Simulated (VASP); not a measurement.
# Li3Au (Fm-3m) in VASP: further runs, part 2 of 2

VASP 6.6.1. The steps go on from the part before.

### Step 3. Single point, PBEsol

INCAR

```
SYSTEM = Li3Au
ALGO = Normal ; EDIFF = 1E-6
ENCUT = 520 ; GGA = PS
ISIF = 2 ; ISMEAR = -1
LASPH = .TRUE. ; LCHARG = .FALSE.
LREAL = .FALSE. ; LWAVE = .FALSE.
NBANDS = 18 ; NELM = 60
PREC = Accurate ; SIGMA = 0.1
```

KPOINTS

```
k-points
0
G
  6 6 6
  0 0 0
```

POSCAR

```
Li3Au
1.0
    0.0000000000      3.1510000000      3.1510000000
    3.1510000000      0.0000000000      3.1510000000
    3.1510000000      3.1510000000      0.0000000000
Li Au
3 1
Direct
    0.2500000000      0.2500000000      0.2500000000
    0.7500000000      0.7500000000      0.7500000000
    0.5000000000      0.5000000000      0.5000000000
    0.0000000000      0.0000000000      0.0000000000
```

Potentials or basis: VASP PAW PBE potentials, release 64 (Li_sv, Au).

Command:

```console
$ cat potpaw_PBE.64/Li_sv/POTCAR potpaw_PBE.64/Au/POTCAR > POTCAR
$ mpirun -np 1 vasp_std > vasp.out
```

OUTCAR:

```text
SYSTEM = Li3Au
   EDIFF = 1E-6
   ENCUT = 520
   GGA = PS
   ISIF = 2
   ISMEAR = -1
   LASPH = .TRUE.
   LREAL = .FALSE.
   NELM = 60
   PREC = Accurate

 ion  position               nearest neighbor table
   1  0.250  0.250  0.250-   4 2.73   4 2.73   4 2.73   4 2.73
   2  0.750  0.750  0.750-   4 2.73   4 2.73   4 2.73   4 2.73
   3  0.500  0.500  0.500-
   4  0.000  0.000  0.000-   2 2.73   2 2.73   2 2.73   1 2.73   2 2.73   1 2.73   1 2.73   1 2.73

  LATTYP: Found a face centered cubic cell.
 ALAT       =     6.3020000000

  Lattice vectors:

 A1 = (   0.0000000000,   3.1510000000,   3.1510000000)
 A2 = (   3.1510000000,   0.0000000000,   3.1510000000)
 A3 = (   3.1510000000,   3.1510000000,   0.0000000000)

Analysis of symmetry for initial positions (statically):
=====================================================================
 Subroutine PRICEL returns:
 Original cell was already a primitive cell.

 Routine SETGRP: Setting up the symmetry group for a
 face centered cubic supercell.

 Subroutine GETGRP returns: Found 48 space group operations
 (whereof 48 operations were pure point group operations)
 out of a pool of 48 trial point group operations.

The static configuration has the point symmetry O_h .

Analysis of symmetry for dynamics (positions and initial velocities):
=====================================================================
 Subroutine PRICEL returns:
 Original cell was already a primitive cell.

 Routine SETGRP: Setting up the symmetry group for a
 face centered cubic supercell.

 Subroutine GETGRP returns: Found 48 space group operations
 (whereof 48 operations were pure point group operations)
 out of a pool of 48 trial point group operations.

The dynamic configuration has the point symmetry O_h .

 Subroutine INISYM returns: Found 48 space group operations
 (whereof 48 operations are pure point group operations),
 and found     1 'primitive' translations

----------------------------------------------------------------------------------------

                                     Primitive cell

  volume of cell :      62.5713

  direct lattice vectors                    reciprocal lattice vectors
     0.000000000  3.151000000  3.151000000    -0.158679784  0.158679784  0.158679784
     3.151000000  0.000000000  3.151000000     0.158679784 -0.158679784  0.158679784
     3.151000000  3.151000000  0.000000000     0.158679784  0.158679784 -0.158679784

  length of vectors
     4.456186935  4.456186935  4.456186935     0.274841448  0.274841448  0.274841448

  position of ions in fractional coordinates (direct lattice)
     0.250000000  0.250000000  0.250000000
     0.750000000  0.750000000  0.750000000
     0.500000000  0.500000000  0.500000000
     0.000000000  0.000000000  0.000000000

  ion indices of the primitive-cell ions
   primitive index   ion index
                 1           1
                 2           2
                 3           3
                 4           4

----------------------------------------------------------------------------------------

 KPOINTS: k-points

Automatic generation of k-mesh.
 Grid dimensions read from file:
 generate k-points for:    6    6    6

 Generating k-lattice:

  Cartesian coordinates                     Fractional coordinates (reciprocal lattice)
    -0.026446631  0.026446631  0.026446631     0.166666667  0.000000000  0.000000000
     0.026446631 -0.026446631  0.026446631     0.000000000  0.166666667  0.000000000
     0.026446631  0.026446631 -0.026446631     0.000000000  0.000000000  0.166666667

  Length of vectors
     0.045806908  0.045806908  0.045806908

  Shift w.r.t. Gamma in fractional coordinates (k-lattice)
     0.000000000  0.000000000  0.000000000

 Subroutine IBZKPT returns following result:
 ===========================================

 Found     16 irreducible k-points:

 Following reciprocal coordinates:
            Coordinates               Weight
  0.000000  0.000000  0.000000      1.000000
  0.166667  0.000000  0.000000      8.000000
  0.333333  0.000000  0.000000      8.000000
  0.500000  0.000000  0.000000      4.000000
  0.166667  0.166667  0.000000      6.000000
  0.333333  0.166667  0.000000     24.000000
[... 8 lines left out ...]
 -0.333333  0.333333  0.166667     24.000000
 -0.333333  0.500000  0.166667     12.000000
   k-points           NKPTS =     16   k-points in BZ     NKDIM =     16   number of bands    NBANDS=     18
   number of dos      NEDOS =    301   number of ions     NIONS =      4
   total plane-waves  NPLWV =  46656
   dimension x,y,z NGX =    36 NGY =   36 NGZ =   36
   dimension x,y,z NGXF=    72 NGYF=   72 NGZF=   72
   ions per type =               3   1
   NGX,Y,Z   is equivalent  to a cutoff of  13.43, 13.43, 13.43 a.u.
   NGXF,Y,Z  is equivalent  to a cutoff of  26.86, 26.86, 26.86 a.u.
 SYSTEM =  Li3Au
   PREC   = accura    normal or accurate (medium, high low for compatibility)
   ISTART =      0    job   : 0-new  1-cont  2-samecut
   ICHARG =      2    charge: 1-file 2-atom 10-const
   ISPIN  =      1    spin polarized calculation?
   LNONCOLLINEAR =      F non collinear calculations
   LSORBIT =      F    spin-orbit coupling
   LASPH  =      T    aspherical Exc in radial PAW
   ENCUT  =  520.0 eV  38.22 Ry    6.18 a.u.   8.29  8.29  8.29*2*pi/ulx,y,z
   NELM   =     60;   NELMIN=  2; NELMDL= -5     # of ELM steps
   EDIFF  = 0.1E-05   stopping-criterion for ELM
   LREAL  =      F    real-space projection
   EDIFFG = 0.1E-04   stopping-criterion for IOM
   NSW    =      0    number of steps for IOM
   IBRION =     -1    ionic relax: 0-MD 1-quasi-New 2-CG
   NFREE  =      0    steps in history (QN), initial steepest desc. (CG)
   ISIF   =      2    stress and relaxation
   ISYM   =      2    0-nonsym 1-usesym 2-fastsym
   POTIM  = 0.5000    time-step for ionic-motion
   TEBEG  =    0.0;   TEEND  =   0.0 temperature during run
   PSTRESS=    0.0 pullay stress
   NELECT =      20.0000    total number of electrons
   NUPDOWN=      -1.0000    fix difference up-down
   EMIN   =  10.00;   EMAX   =-10.00  energy-range for DOS
   EFERMI =   0.00;   METHOD = LEGACY
   ISMEAR =    -1;   SIGMA  =   0.10  broadening in eV -4-tet -1-fermi 0-gaus
   EFERMI_NEDOS =   21; number of points for ismear=-14 and -15
   IALGO  =     38    algorithm
   IMIX   =      4    mixing-type and parameters
     AMIX     =   0.40;   BMIX     =  1.00
     AMIX_MAG =   1.60;   BMIX_MAG =  1.00
  volume/ion in A,a.u.               =      15.64       105.56
  Fermi-wavevector in a.u.,A,eV,Ry     =   1.119334  2.115235 17.046862  1.252909
  Thomas-Fermi vector in A             =   2.255972
   LORBIT       =      0    0 simple, 1 ext, 2 COOP (PROOUT), +10 PAW based schemes
   GGA     = PS    functional components
   LHFCALC =     F    Hartree Fock is set to
   AEXX    =    0.0000 exact exchange contribution
   IVDW    =     0    specifies the selected vdW correction
   LEPSILON=     F    determine dielectric tensor
   LRPA    =     F    only Hartree local field effects (RPA)
 non-spin polarized calculation
  energy-cutoff  :      520.00
  volume of cell :       62.57
 maximum number of plane-waves:      1700
 NGX is ok and might be reduce to    36
   NGX = 17   NGY = 17   NGZ = 17

 number of electron      20.0000003 magnetization

 Free energy of the ion-electron system (eV)
  ---------------------------------------------------
  ext. energy  EPLUGINS =         0.00000000
  ---------------------------------------------------
  free energy    TOTEN  =       -11.29076663 eV

  energy without entropy =      -11.22798351  energy(sigma->0) =      -11.25937507

 E-fermi :   3.5769     XC(G=0):  -9.1840

 val. band max:        3.5698836334   @ k =  -0.3333   0.5000   0.1667
 cond. band min:       3.5854654510   @ k =   0.5000   0.5000   0.0000
 fundamental gap:      0.0155818176
 Fermi energy:         3.5769279368

 k-point     1 :       0.0000    0.0000    0.0000
  band No.  band energies     occupation
      1     -42.2355      2.00000
      2     -41.6524      2.00000
      3     -41.6386      2.00000
      4      -2.4396      2.00000
      5      -0.9377      2.00000
      6      -0.9377      2.00000
[... 313 lines left out ...]
      5      -0.8442      2.00000
      6      -0.6221      2.00000
[... 10 lines left out ...]
     17      14.2951      0.00000
     18      14.8482      0.00000

------------------------ aborting loop because EDIFF is reached ----------------------------------------

  FORCE on cell =-STRESS in cart. coord.  units (eV):
  Direction    XX          YY          ZZ          XY          YZ          ZX
  --------------------------------------------------------------------------------------
  -------------------------------------------------------------------------------------
  Total       -0.5671067     -0.5671067     -0.5671067      0.0000000      0.0000000      0.0000000
  in kB      -14.5211212    -14.5211212    -14.5211212      0.0000000      0.0000000      0.0000000
  external PRESSURE =     -14.5211212 kB  Pullay stress =       0.0000000 kB

 VOLUME and BASIS-vectors are now :
 -----------------------------------------------------------------------------
  energy-cutoff  :      520.00
  volume of cell :       62.57
      direct lattice vectors                 reciprocal lattice vectors
     0.000000000  3.151000000  3.151000000    -0.158679784  0.158679784  0.158679784
     3.151000000  0.000000000  3.151000000     0.158679784 -0.158679784  0.158679784
     3.151000000  3.151000000  0.000000000     0.158679784  0.158679784 -0.158679784

 POSITION                                       TOTAL-FORCE (eV/Angst)
 -----------------------------------------------------------------------------------
      1.57550      1.57550      1.57550         0.000000      0.000000      0.000000
      4.72650      4.72650      4.72650        -0.000000     -0.000000     -0.000000
      3.15100      3.15100      3.15100         0.000000     -0.000000      0.000000
      0.00000      0.00000      0.00000         0.000000     -0.000000      0.000000
 -----------------------------------------------------------------------------------
    total drift:                               -0.000000      0.000000      0.000000

  FREE ENERGIE OF THE ION-ELECTRON SYSTEM (eV)
  ---------------------------------------------------
  free  energy   TOTEN  =       -11.2907666326 eV

  energy  without entropy=      -11.2279835137  energy(sigma->0) =      -11.25937507
```

stdout:

```text
POSCAR found type information on POSCAR LiAu
 POSCAR found :  2 types and       4 ions
 scaLAPACK will be used
 -----------------------------------------------------------------------------
|                                                                             |
|                                                                             |
|     You enforced a specific xc type in the INCAR file but a different       |
|     I HOPE YOU KNOW WHAT YOU ARE DOING!                                     |
|                                                                             |
 -----------------------------------------------------------------------------

 LDA part: xc-table for (Slater+PW92), standard interpolation
 POSCAR, INCAR and KPOINTS ok, starting setup
 FFT: planning ... GRIDC
 FFT: planning ... GRID_SOFT
 FFT: planning ... GRID
 WAVECAR not read
 entering main loop
```

It took 14 s on 1 thread of AMD EPYC 9R45 (Zen 5), shared host; peak memory 0.17 GiB.

Results:

* Free energy: -11.2908 eV
* Band gap on the k mesh: zero (band 10 reaches 7.51 eV, above the bottom of band 11 at 2.97 eV)

Caveat: the cutoff is under 1.25 times the usual one of these potentials, so pressure, stress and relaxed cells hold a basis-set (Pulay) error; the PAW data sets were made with another functional, which shifts forces and pressure a little; spin-orbit coupling is left out, which moves the levels of the heavy elements.
